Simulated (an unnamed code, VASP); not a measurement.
# Cross-check of Ga24Si31N24O61 (amorphous SiO2 against GaN(10-10), 14.0 A) between VASP and the unnamed code

Aim: how closely do two programs agree when they are given the same cell, functional and k mesh? Of the first pair: The structure shown is the start of the unnamed-code relaxation below; VASP solves that cell, so the two are compared at the walk's first step.

Main program and level: unnamed code; plane waves, with VASP 6.6.1 beside it; PBE.

### 1. The structure

The cell holds 140 atoms: 24 Ga, 24 N, 31 Si and 61 O. Its edges and angles: a = 10.460 Å, b = 9.630 Å, c = 19.499 Å, α = 90.0°, β = 90.0°, γ = 90.0°. It derives from GaN (4 planes of wurtzite GaN(10-10)). A slab of 4 planes of wurtzite GaN(10-10) (starting lattice constant a = 3.21 A, c = 5.23 A), 10.46 x 9.63 A in plane. 93 atoms (31 Si, 62 O) packed at random between the slab and its periodic image at 2.2 g/cm^3 (a layer of 14.0 A) and pushed apart as soft spheres. Langevin MD at fixed cell with the MACE-MP-0b2 small potential (Batatia et al., arXiv:2401.00096), steps of 1.5 fs: 0.63 ps at 3200 K with the crystal held, 3200 to 1000 K in 1.8 ps with the crystal held, 1000 to 300 K in 0.9 ps with its inner planes held; soft walls kept the melt out of the crystal while it was held. Then all atoms and the cell's height relaxed. The structure's axis is c. Nearest the centre at fractional (0.140, 0.240, 0.526): Si53 at 1.64 Å, Si60 at 1.66 Å, O87 at 2.58 Å, O104 at 2.61 Å, O123 at 2.70 Å, O80 at 2.70 Å, O129 at 2.79 Å, O111 at 2.82 Å.

### 2. The unnamed code: relaxation, PBE

The unnamed code runs on its default PAW (the set named soft_2) files.

The two programs are compared at the cell with which this relaxation starts, whose forces are those of its first step.

input.yaml

```yaml
crystal:
  lattice:
    - [10.46, 0.0, 0.0]
    - [0.0, 9.63, 0.0]
    - [0.0, 0.0, 19.49856]
  atoms:
    - { symbol: Ga, position: [0.00312, 0.99304, 0.20533] }
    - { symbol: "N", position: [0.07682, 0.99794, 0.02743] }
    - { symbol: Ga, position: [0.255, 0.98566, 0.03422] }
    - { symbol: "N", position: [0.32897, 0.99596, 0.21009] }
    - { symbol: Ga, position: [0.01059, 0.16045, 0.07115] }
    - { symbol: "N", position: [0.07795, 0.16088, 0.1742] }
    - { symbol: Ga, position: [0.26068, 0.15309, 0.16631] }
    - { symbol: "N", position: [0.32569, 0.16104, 0.07092] }
    - { symbol: Ga, position: [0.02356, 0.32093, 0.22266] }
    - { symbol: "N", position: [0.06229, 0.33003, 0.03552] }
    - { symbol: Ga, position: [0.23731, 0.317, 0.02633] }
    - { symbol: "N", position: [0.33103, 0.3181, 0.22168] }
    - { symbol: Ga, position: [0.01077, 0.49482, 0.07776] }
    - { symbol: "N", position: [0.07868, 0.49043, 0.18006] }
    - { symbol: Ga, position: [0.26148, 0.49645, 0.17419] }
    - { symbol: "N", position: [0.31947, 0.4842, 0.07427] }
    - { symbol: Ga, position: [0.02206, 0.66755, 0.21368] }
    - { symbol: "N", position: [0.07246, 0.6573, 0.03732] }
    - { symbol: Ga, position: [0.2492, 0.65643, 0.02894] }
    - { symbol: "N", position: [0.31443, 0.665, 0.23187] }
    - { symbol: Ga, position: [0.01103, 0.82939, 0.06569] }
    - { symbol: "N", position: [0.07412, 0.83182, 0.16642] }
    - { symbol: Ga, position: [0.25877, 0.83161, 0.1713] }
    - { symbol: "N", position: [0.32471, 0.8172, 0.07853] }
    - { symbol: Ga, position: [0.50294, 0.99974, 0.20232] }
    - { symbol: "N", position: [0.57178, 0.98704, 0.03273] }
    - { symbol: Ga, position: [0.76308, 0.00781, 0.03603] }
    - { symbol: "N", position: [0.82985, 0.99378, 0.22397] }
    - { symbol: Ga, position: [0.51123, 0.16582, 0.06965] }
    - { symbol: "N", position: [0.58315, 0.16533, 0.16892] }
    - { symbol: Ga, position: [0.77073, 0.16321, 0.18884] }
    - { symbol: "N", position: [0.82594, 0.16641, 0.09078] }
    - { symbol: Ga, position: [0.51499, 0.33642, 0.19763] }
    - { symbol: "N", position: [0.583, 0.32772, 0.03375] }
    - { symbol: Ga, position: [0.75574, 0.33357, 0.05436] }
    - { symbol: "N", position: [0.83344, 0.33529, 0.24897] }
    - { symbol: Ga, position: [0.49923, 0.49307, 0.05177] }
    - { symbol: "N", position: [0.58524, 0.50526, 0.20891] }
    - { symbol: Ga, position: [0.76545, 0.49958, 0.19192] }
    - { symbol: "N", position: [0.82399, 0.49901, 0.09449] }
    - { symbol: Ga, position: [0.50415, 0.67544, 0.23084] }
    - { symbol: "N", position: [0.58065, 0.6568, 0.04399] }
    - { symbol: Ga, position: [0.75831, 0.65766, 0.03491] }
    - { symbol: "N", position: [0.83552, 0.67194, 0.23208] }
    - { symbol: Ga, position: [0.5102, 0.8135, 0.08148] }
    - { symbol: "N", position: [0.57854, 0.82857, 0.17815] }
    - { symbol: Ga, position: [0.76647, 0.83564, 0.1761] }
    - { symbol: "N", position: [0.82229, 0.83301, 0.07594] }
    - { symbol: Si, position: [0.90557, 0.36482, 0.33543] }
    - { symbol: Si, position: [0.35125, 0.2622, 0.3044] }
    - { symbol: Si, position: [0.15028, 0.17002, 0.87216] }
    - { symbol: Si, position: [0.70998, 0.38975, 0.79567] }
    - { symbol: Si, position: [0.21203, 0.08881, 0.52758] }
    - { symbol: Si, position: [0.83931, 0.91381, 0.77766] }
    - { symbol: Si, position: [0.45823, 0.47444, 0.71335] }
    - { symbol: Si, position: [0.7088, 0.12952, 0.88356] }
    - { symbol: Si, position: [0.23877, 0.70587, 0.31266] }
    - { symbol: Si, position: [0.38464, 0.79155, 0.90214] }
    - { symbol: Si, position: [0.36161, 0.50103, 0.41659] }
    - { symbol: Si, position: [0.19601, 0.4002, 0.53431] }
    - { symbol: Si, position: [0.95778, 0.21532, 0.76272] }
    - { symbol: Si, position: [0.22022, 0.88604, 0.7927] }
    - { symbol: Si, position: [0.19132, 0.83227, 0.62924] }
    - { symbol: Si, position: [0.01644, 0.61603, 0.54496] }
    - { symbol: Si, position: [0.17079, 0.41964, 0.70021] }
    - { symbol: Si, position: [0.83185, 0.65776, 0.32082] }
    - { symbol: Si, position: [0.44987, 0.68633, 0.64837] }
    - { symbol: Si, position: [0.70612, 0.82236, 0.64747] }
    - { symbol: Si, position: [0.75666, 0.90086, 0.40465] }
    - { symbol: Si, position: [0.78822, 0.58206, 0.55588] }
    - { symbol: Si, position: [0.56139, 0.11864, 0.37323] }
    - { symbol: Si, position: [0.51859, 0.96959, 0.94971] }
    - { symbol: Si, position: [0.81909, 0.34756, 0.49926] }
    - { symbol: Si, position: [0.75875, 0.0414, 0.53788] }
    - { symbol: Si, position: [0.28221, 0.00346, 0.3839] }
    - { symbol: Si, position: [0.58002, 0.68125, 0.38447] }
    - { symbol: Si, position: [0.0283, 0.67338, 0.77847] }
    - { symbol: Si, position: [0.82276, 0.64187, 0.86655] }
    - { symbol: Si, position: [0.49024, 0.11081, 0.49285] }
    - { symbol: O, position: [0.19886, 0.00908, 0.45396] }
    - { symbol: O, position: [0.82382, 0.80836, 0.84756] }
    - { symbol: O, position: [0.8243, 0.98459, 0.46747] }
    - { symbol: O, position: [0.70562, 0.46662, 0.5125] }
    - { symbol: O, position: [0.56667, 0.22143, 0.44166] }
    - { symbol: O, position: [0.11187, 0.56724, 0.7269] }
    - { symbol: O, position: [0.47886, 0.51866, 0.62917] }
    - { symbol: O, position: [0.36513, 0.13245, 0.53788] }
    - { symbol: O, position: [0.64329, 0.80123, 0.43575] }
    - { symbol: O, position: [0.78674, 0.93453, 0.59945] }
    - { symbol: O, position: [0.57753, 0.38876, 0.74605] }
    - { symbol: O, position: [0.85552, 0.32322, 0.41974] }
    - { symbol: O, position: [0.04192, 0.29237, 0.32125] }
    - { symbol: O, position: [0.07697, 0.72605, 0.59844] }
    - { symbol: O, position: [0.27541, 0.86253, 0.34436] }
    - { symbol: O, position: [0.55622, 0.09485, 0.89968] }
    - { symbol: O, position: [0.69818, 0.29576, 0.86435] }
    - { symbol: O, position: [0.50807, 0.75175, 0.32108] }
    - { symbol: O, position: [0.4934, 0.58272, 0.43402] }
    - { symbol: O, position: [0.95814, 0.5763, 0.83481] }
    - { symbol: O, position: [0.53993, 0.81514, 0.91415] }
    - { symbol: O, position: [0.68422, 0.02553, 0.35919] }
    - { symbol: O, position: [0.35831, 0.83769, 0.82241] }
    - { symbol: O, position: [0.79233, 0.0966, 0.95179] }
    - { symbol: O, position: [0.19069, 0.4337, 0.61552] }
    - { symbol: O, position: [0.26202, 0.60637, 0.38071] }
    - { symbol: O, position: [0.8049, 0.20594, 0.54409] }
    - { symbol: O, position: [0.69861, 0.59228, 0.35303] }
    - { symbol: O, position: [0.44089, 0.64432, 0.73121] }
    - { symbol: O, position: [0.20793, 0.8829, 0.7083] }
    - { symbol: O, position: [0.38283, 0.38166, 0.35921] }
    - { symbol: O, position: [0.11013, 0.52537, 0.4977] }
    - { symbol: O, position: [0.94223, 0.04968, 0.74475] }
    - { symbol: O, position: [0.31583, 0.66288, 0.93702] }
    - { symbol: O, position: [0.83338, 0.32034, 0.75296] }
    - { symbol: O, position: [0.80727, 0.61096, 0.94653] }
    - { symbol: O, position: [0.55378, 0.80599, 0.6283] }
    - { symbol: O, position: [0.75784, 0.04678, 0.81735] }
    - { symbol: O, position: [0.23897, 0.24049, 0.92606] }
    - { symbol: O, position: [0.75057, 0.65993, 0.62501] }
    - { symbol: O, position: [0.71822, 0.87323, 0.72415] }
    - { symbol: O, position: [0.92655, 0.53224, 0.34485] }
    - { symbol: O, position: [0.31991, 0.39507, 0.72706] }
    - { symbol: O, position: [0.32482, 0.41957, 0.48846] }
    - { symbol: O, position: [0.94134, 0.78442, 0.73585] }
    - { symbol: O, position: [0.12403, 0.77258, 0.82402] }
    - { symbol: O, position: [0.35585, 0.94762, 0.94788] }
    - { symbol: O, position: [0.71947, 0.55199, 0.8181] }
    - { symbol: O, position: [0.26121, 0.14425, 0.34056] }
    - { symbol: O, position: [0.17198, 0.97838, 0.58582] }
    - { symbol: O, position: [0.0771, 0.28757, 0.71636] }
    - { symbol: O, position: [0.91282, 0.46456, 0.56634] }
    - { symbol: O, position: [0.85392, 0.81023, 0.35889] }
    - { symbol: O, position: [0.32061, 0.74538, 0.61057] }
    - { symbol: O, position: [0.60062, 0.03872, 0.5362] }
    - { symbol: O, position: [0.4985, 0.18073, 0.30533] }
    - { symbol: O, position: [0.44158, 0.02173, 0.41721] }
    - { symbol: O, position: [0.08853, 0.71466, 0.29944] }
    - { symbol: O, position: [0.88608, 0.68547, 0.51127] }
    - { symbol: O, position: [0.01802, 0.23132, 0.84321] }
    - { symbol: O, position: [0.19562, 0.04355, 0.82392] }
kpoints:
  mp_grid: { grid: [1, 1, 1] }
hamiltonian:
  xc: pbe
scf:
  occupations: { method: fermi_dirac, width: 0.025 }
output:
  forces: true
  eigenvalues: true
relax:
  f_tol: 0.05
  max_steps: 90
```

Command:

```
$ dft run input.yaml --threads 4 --pin off --max-ram 15872MiB --backend cpu --events-out ev --progress --plain --runs-dir out
```

Numbers of over 12 decimals in the logs are rounded to 6 here.

Output:

```text
Engine: dft, aarch64-unknown-linux-gnu
Pseudopotentials: kind: paw
Pseudopotential: Ga, paw, valence charge 13, recommended cutoff 420 eV (normal), Ga.paw
Pseudopotential: N, paw, valence charge 5, recommended cutoff 420 eV (normal), N.paw
Pseudopotential: Si, paw, valence charge 4, recommended cutoff 420 eV (normal), Si.paw
Pseudopotential: O, paw, valence charge 6, recommended cutoff 420 eV (normal), O.paw
Functional definition: PBE
  parameter kappa = 0.804
  parameter beta = 0.066725
  exchange = pbe_x(kappa = kappa, mu = beta*pi^2/3)
  correlation = pbe_c(beta = beta)
Crystal: 140 atoms, lattice volume = 1964.086 Å³
Basis set: ecut = 420 eV, 38407 PW (Γ), exchange–correlation on 144×144×270 points (8 copies of the dense FFT grid, shifted against one another)
Bands: 601, of which v1, the nominal top of the filled ones, is band 461 counted from 1 (460 counted from 0)
Symmetry: 1 space group operations
Space group: P1 (ITA 1), of the structure as read, at distance tolerance 1.3e-4 Å
k-points: 1
Non-local potential: Ga, projectors of the file, l = 0: 2, l = 1: 2, l = 2: 3, l = 3: 1
Non-local potential: N, projectors of the file, l = 0: 2, l = 1: 2, l = 2: 1
Non-local potential: Si, projectors of the file, l = 0: 2, l = 1: 2, l = 2: 2
Non-local potential: O, projectors of the file, l = 0: 2, l = 1: 2, l = 2: 1
PAW form: soft (Blöchl's): semilocal exchange-correlation on the pseudo side does not see the compensation charge
PAW one-centre angular grid: Ga, 590 points (default); XC on 64 Gauss nodes
PAW one-centre angular grid: N, 110 points (default); XC on 64 Gauss nodes
PAW one-centre angular grid: Si, 110 points (default); XC on 64 Gauss nodes
PAW one-centre angular grid: O, 110 points (default); XC on 64 Gauss nodes
Initial density: superposition of atomic densities (neutral atoms: chi_scale 0, normalization atom), corrected by the library's trained network
Initial wavefunctions: pseudopotential atomic-orbital guess
Functional: x = pbe(κ = 0.804, μ = 0.219515), c = pbe(β = 0.066725)
SCF iter   1: F=—  HF=-154418.698685 eV  |F-HF|=—  |Δ(HF+E_count)|=         —  Δρ=4.07e-3  dr2=1.30e0  ethr=1.77e-3  ⟨swp⟩=6.0  Hψ=2573  notcnv=0  defer=128
preconditioner: auto → Resta (q_TF=auto, 2.405 Å⁻¹)  ε∞=3.5  [insulator: Δε(μ)=1.578 eV  Ē_g=15.965 eV  σ=0.025 eV  W_gap=1.00  n_scr=460 (ndim 8)  ℏωp=25.4 eV  f_vac=0.188  D(μ)=0.00/eV (n_scr^D=0)  ε∞_Penn≈3.5]
SCF iter   2: F=—  HF=-154418.445473 eV  |F-HF|=—  |Δ(HF+E_count)|=   2.53e-1  Δρ=2.29e-3  dr2=2.85e-1  ethr=1.41e-4  ⟨swp⟩=2.0  Hψ=703  notcnv=0  defer=136
SCF iter   3: F=—  HF=-154418.374594 eV  |F-HF|=—  |Δ(HF+E_count)|=   7.09e-2  Δρ=1.29e-3  dr2=7.99e-2  ethr=3.09e-5  ⟨swp⟩=2.0  Hψ=849  notcnv=0  defer=136
SCF iter   4: F=—  HF=-154418.353158 eV  |F-HF|=—  |Δ(HF+E_count)|=   2.14e-2  Δρ=5.80e-4  dr2=1.17e-2  ethr=8.66e-6  ⟨swp⟩=3.0  Hψ=864  notcnv=0  defer=136
SCF iter   5: F=—  HF=-154418.352959 eV  |F-HF|=—  |Δ(HF+E_count)|=   1.99e-4  Δρ=3.37e-4  dr2=2.82e-3  ethr=1.27e-6  ⟨swp⟩=3.0  Hψ=1069  notcnv=0  defer=135
SCF iter   6: F=—  HF=-154418.352518 eV  |F-HF|=—  |Δ(HF+E_count)|=   4.42e-4  Δρ=1.12e-4  dr2=3.28e-4  ethr=3.06e-7  ⟨swp⟩=2.0  Hψ=866  notcnv=0  defer=135
SCF iter   7: F=—  HF=-154418.352547 eV  |F-HF|=—  |Δ(HF+E_count)|=   2.92e-5  Δρ=6.17e-5  dr2=8.66e-5  ethr=3.56e-8  ⟨swp⟩=2.0  Hψ=875  notcnv=0  defer=135
SCF iter   8: F=-154418.352536 eV  HF=-154418.352539 eV  |F-HF|=3.00e-6  |Δ(HF+E_count)|=   7.42e-6  Δρ=1.97e-5  dr2=1.03e-5  ethr=6.78e-9  ⟨swp⟩=16.0  Hψ=3540  notcnv=0
SCF 1 converged in 8 iterations: F = -154418.352536 eV  dr2 = 1.03e-5
  greatest PAW one-centre occupation: 0.996 electrons in one spin orbital (limit 2), on the Ga atom at site 2 (counted from 0), in its partial waves of l = 2
relax step   1: F+E_penalty+E_count = -154418.35253636 eV  Δ(F+E_penalty+E_count) = +0.000e0 eV  max|allowed force component| = 2.129e0 eV/Å  Δτ_max = 0.0000 Å  (8 SCF iters, dr2 threshold 6.25e-5 eV, accepted)
Initial density: handed on by an earlier stage of this run
Initial wavefunctions: those handed on with the density
iter 1 solved again at ethr=2.87e-5 eV; its pass at ethr=3.10e-3 eV (dr2=2.64e-1 eV) is discarded
SCF iter   1: F=—  HF=-154418.711933 eV  |F-HF|=—  |Δ(HF+E_count)|=         —  Δρ=5.54e-3  dr2=2.70e-1  ethr=2.87e-5  ⟨swp⟩=2.0  Hψ=2544  notcnv=0  defer=135
preconditioner: auto → Resta (q_TF=auto, 2.405 Å⁻¹)  ε∞=3.6  [insulator: Δε(μ)=1.088 eV  Ē_g=15.877 eV  σ=0.025 eV  W_gap=1.00  n_scr=460 (ndim 8)  ℏωp=25.4 eV  f_vac=0.188  D(μ)=0.00/eV (n_scr^D=0)  ε∞_Penn≈3.6]
SCF iter   2: F=—  HF=-154418.699849 eV  |F-HF|=—  |Δ(HF+E_count)|=   1.21e-2  Δρ=3.02e-3  dr2=8.72e-2  ethr=2.87e-5  ⟨swp⟩=2.0  Hψ=517  notcnv=0  defer=135
SCF iter   3: F=—  HF=-154418.706544 eV  |F-HF|=—  |Δ(HF+E_count)|=   6.70e-3  Δρ=8.40e-4  dr2=1.20e-2  ethr=9.46e-6  ⟨swp⟩=2.0  Hψ=928  notcnv=0  defer=135
[...]
- { symbol: N, position: [0.582687, 0.328586, 0.034666] }
    - { symbol: Ga, position: [0.755841, 0.334177, 0.054374] }
    - { symbol: N, position: [0.833188, 0.335937, 0.248683] }
    - { symbol: Ga, position: [0.498938, 0.494215, 0.052071] }
    - { symbol: N, position: [0.584984, 0.506979, 0.209116] }
    - { symbol: Ga, position: [0.765113, 0.500734, 0.191671] }
    - { symbol: N, position: [0.823848, 0.499808, 0.094434] }
    - { symbol: Ga, position: [0.503122, 0.676542, 0.232034] }
    - { symbol: N, position: [0.580713, 0.657741, 0.043730] }
    - { symbol: Ga, position: [0.758473, 0.658212, 0.034479] }
    - { symbol: N, position: [0.834965, 0.672620, 0.232138] }
    - { symbol: Ga, position: [0.510036, 0.813691, 0.082060] }
    - { symbol: N, position: [0.578113, 0.829134, 0.178927] }
    - { symbol: Ga, position: [0.766138, 0.836300, 0.176216] }
    - { symbol: N, position: [0.821857, 0.833546, 0.075965] }
    - { symbol: Si, position: [0.904692, 0.365294, 0.335121] }
    - { symbol: Si, position: [0.352969, 0.264756, 0.303414] }
    - { symbol: Si, position: [0.147828, 0.165440, 0.872776] }
    - { symbol: Si, position: [0.709194, 0.389176, 0.795060] }
    - { symbol: Si, position: [0.213307, 0.110919, 0.531097] }
    - { symbol: Si, position: [0.838352, 0.912146, 0.777475] }
    - { symbol: Si, position: [0.457837, 0.476421, 0.712182] }
    - { symbol: Si, position: [0.707365, 0.128864, 0.883296] }
    - { symbol: Si, position: [0.238287, 0.709735, 0.315349] }
    - { symbol: Si, position: [0.383333, 0.792088, 0.901746] }
    - { symbol: Si, position: [0.360340, 0.499944, 0.417107] }
    - { symbol: Si, position: [0.199139, 0.375915, 0.534121] }
    - { symbol: Si, position: [0.956159, 0.211937, 0.764084] }
    - { symbol: Si, position: [0.219511, 0.884096, 0.790736] }
    - { symbol: Si, position: [0.194249, 0.837060, 0.625800] }
    - { symbol: Si, position: [0.023178, 0.605945, 0.543553] }
    - { symbol: Si, position: [0.170042, 0.413856, 0.700320] }
    - { symbol: Si, position: [0.829075, 0.657856, 0.320806] }
    - { symbol: Si, position: [0.451611, 0.688330, 0.646477] }
    - { symbol: Si, position: [0.709601, 0.821814, 0.646914] }
    - { symbol: Si, position: [0.755300, 0.900380, 0.404902] }
    - { symbol: Si, position: [0.793352, 0.581327, 0.555467] }
    - { symbol: Si, position: [0.560929, 0.120740, 0.374009] }
    - { symbol: Si, position: [0.517512, 0.969373, 0.949862] }
    - { symbol: Si, position: [0.818979, 0.346910, 0.498963] }
    - { symbol: Si, position: [0.761509, 0.040394, 0.537721] }
    - { symbol: Si, position: [0.279148, 0.011997, 0.386148] }
    - { symbol: Si, position: [0.577505, 0.681252, 0.385744] }
    - { symbol: Si, position: [0.027090, 0.669967, 0.775953] }
    - { symbol: Si, position: [0.823857, 0.640321, 0.866118] }
    - { symbol: Si, position: [0.492899, 0.114029, 0.494269] }
    - { symbol: O, position: [0.195787, 0.036611, 0.455364] }
    - { symbol: O, position: [0.825219, 0.807005, 0.847248] }
    - { symbol: O, position: [0.825751, 0.983127, 0.467118] }
    - { symbol: O, position: [0.707642, 0.467486, 0.512362] }
    - { symbol: O, position: [0.569684, 0.223557, 0.442410] }
    - { symbol: O, position: [0.108448, 0.562434, 0.723702] }
    - { symbol: O, position: [0.477383, 0.519582, 0.627772] }
    - { symbol: O, position: [0.371361, 0.136420, 0.541859] }
    - { symbol: O, position: [0.642704, 0.800526, 0.436744] }
    - { symbol: O, position: [0.790781, 0.934588, 0.599475] }
    - { symbol: O, position: [0.577512, 0.390762, 0.744746] }
    - { symbol: O, position: [0.856017, 0.322393, 0.419558] }
    - { symbol: O, position: [0.041412, 0.293617, 0.321295] }
    - { symbol: O, position: [0.086439, 0.723130, 0.592953] }
    - { symbol: O, position: [0.270183, 0.866026, 0.350787] }
    - { symbol: O, position: [0.554917, 0.094927, 0.899945] }
    - { symbol: O, position: [0.696107, 0.294907, 0.863552] }
    - { symbol: O, position: [0.503434, 0.751790, 0.322912] }
    - { symbol: O, position: [0.491496, 0.582444, 0.435633] }
    - { symbol: O, position: [0.958385, 0.574213, 0.833538] }
    - { symbol: O, position: [0.538713, 0.815396, 0.913802] }
    - { symbol: O, position: [0.681985, 0.024809, 0.359918] }
    - { symbol: O, position: [0.357271, 0.837875, 0.821934] }
    - { symbol: O, position: [0.791092, 0.096907, 0.951607] }
[...]
- { symbol: O, position: [0.325371, 0.752566, 0.607868] }
    - { symbol: O, position: [0.603779, 0.039014, 0.536123] }
    - { symbol: O, position: [0.499801, 0.182953, 0.305696] }
    - { symbol: O, position: [0.439704, 0.027521, 0.418783] }
    - { symbol: O, position: [0.088291, 0.717746, 0.300784] }
    - { symbol: O, position: [0.893943, 0.678641, 0.509434] }
    - { symbol: O, position: [0.014378, 0.226462, 0.844907] }
    - { symbol: O, position: [0.192548, 0.040331, 0.823380] }
```

Run time: 6 min. Hardware: 4 threads of Arm Neoverse V2, shared host; peak memory 3.2 GiB.

(Continued in part 2 of 2.)

[Lines on the potential files, build, host, timing and source positions are cut from VASP's logs without a mark.]

[Logs are printed without paths, hosts, clocks, repeated set-up lines and the standing remarks that a program may print on its own settings, such as how far it seeks lower states.]

[Hosts, paths, dates, database ids (printed as entryN), source tags and the programs' standing remarks are cut or masked in the printed files.]

[VASP runs that did not converge can be left out without a line of their own.]
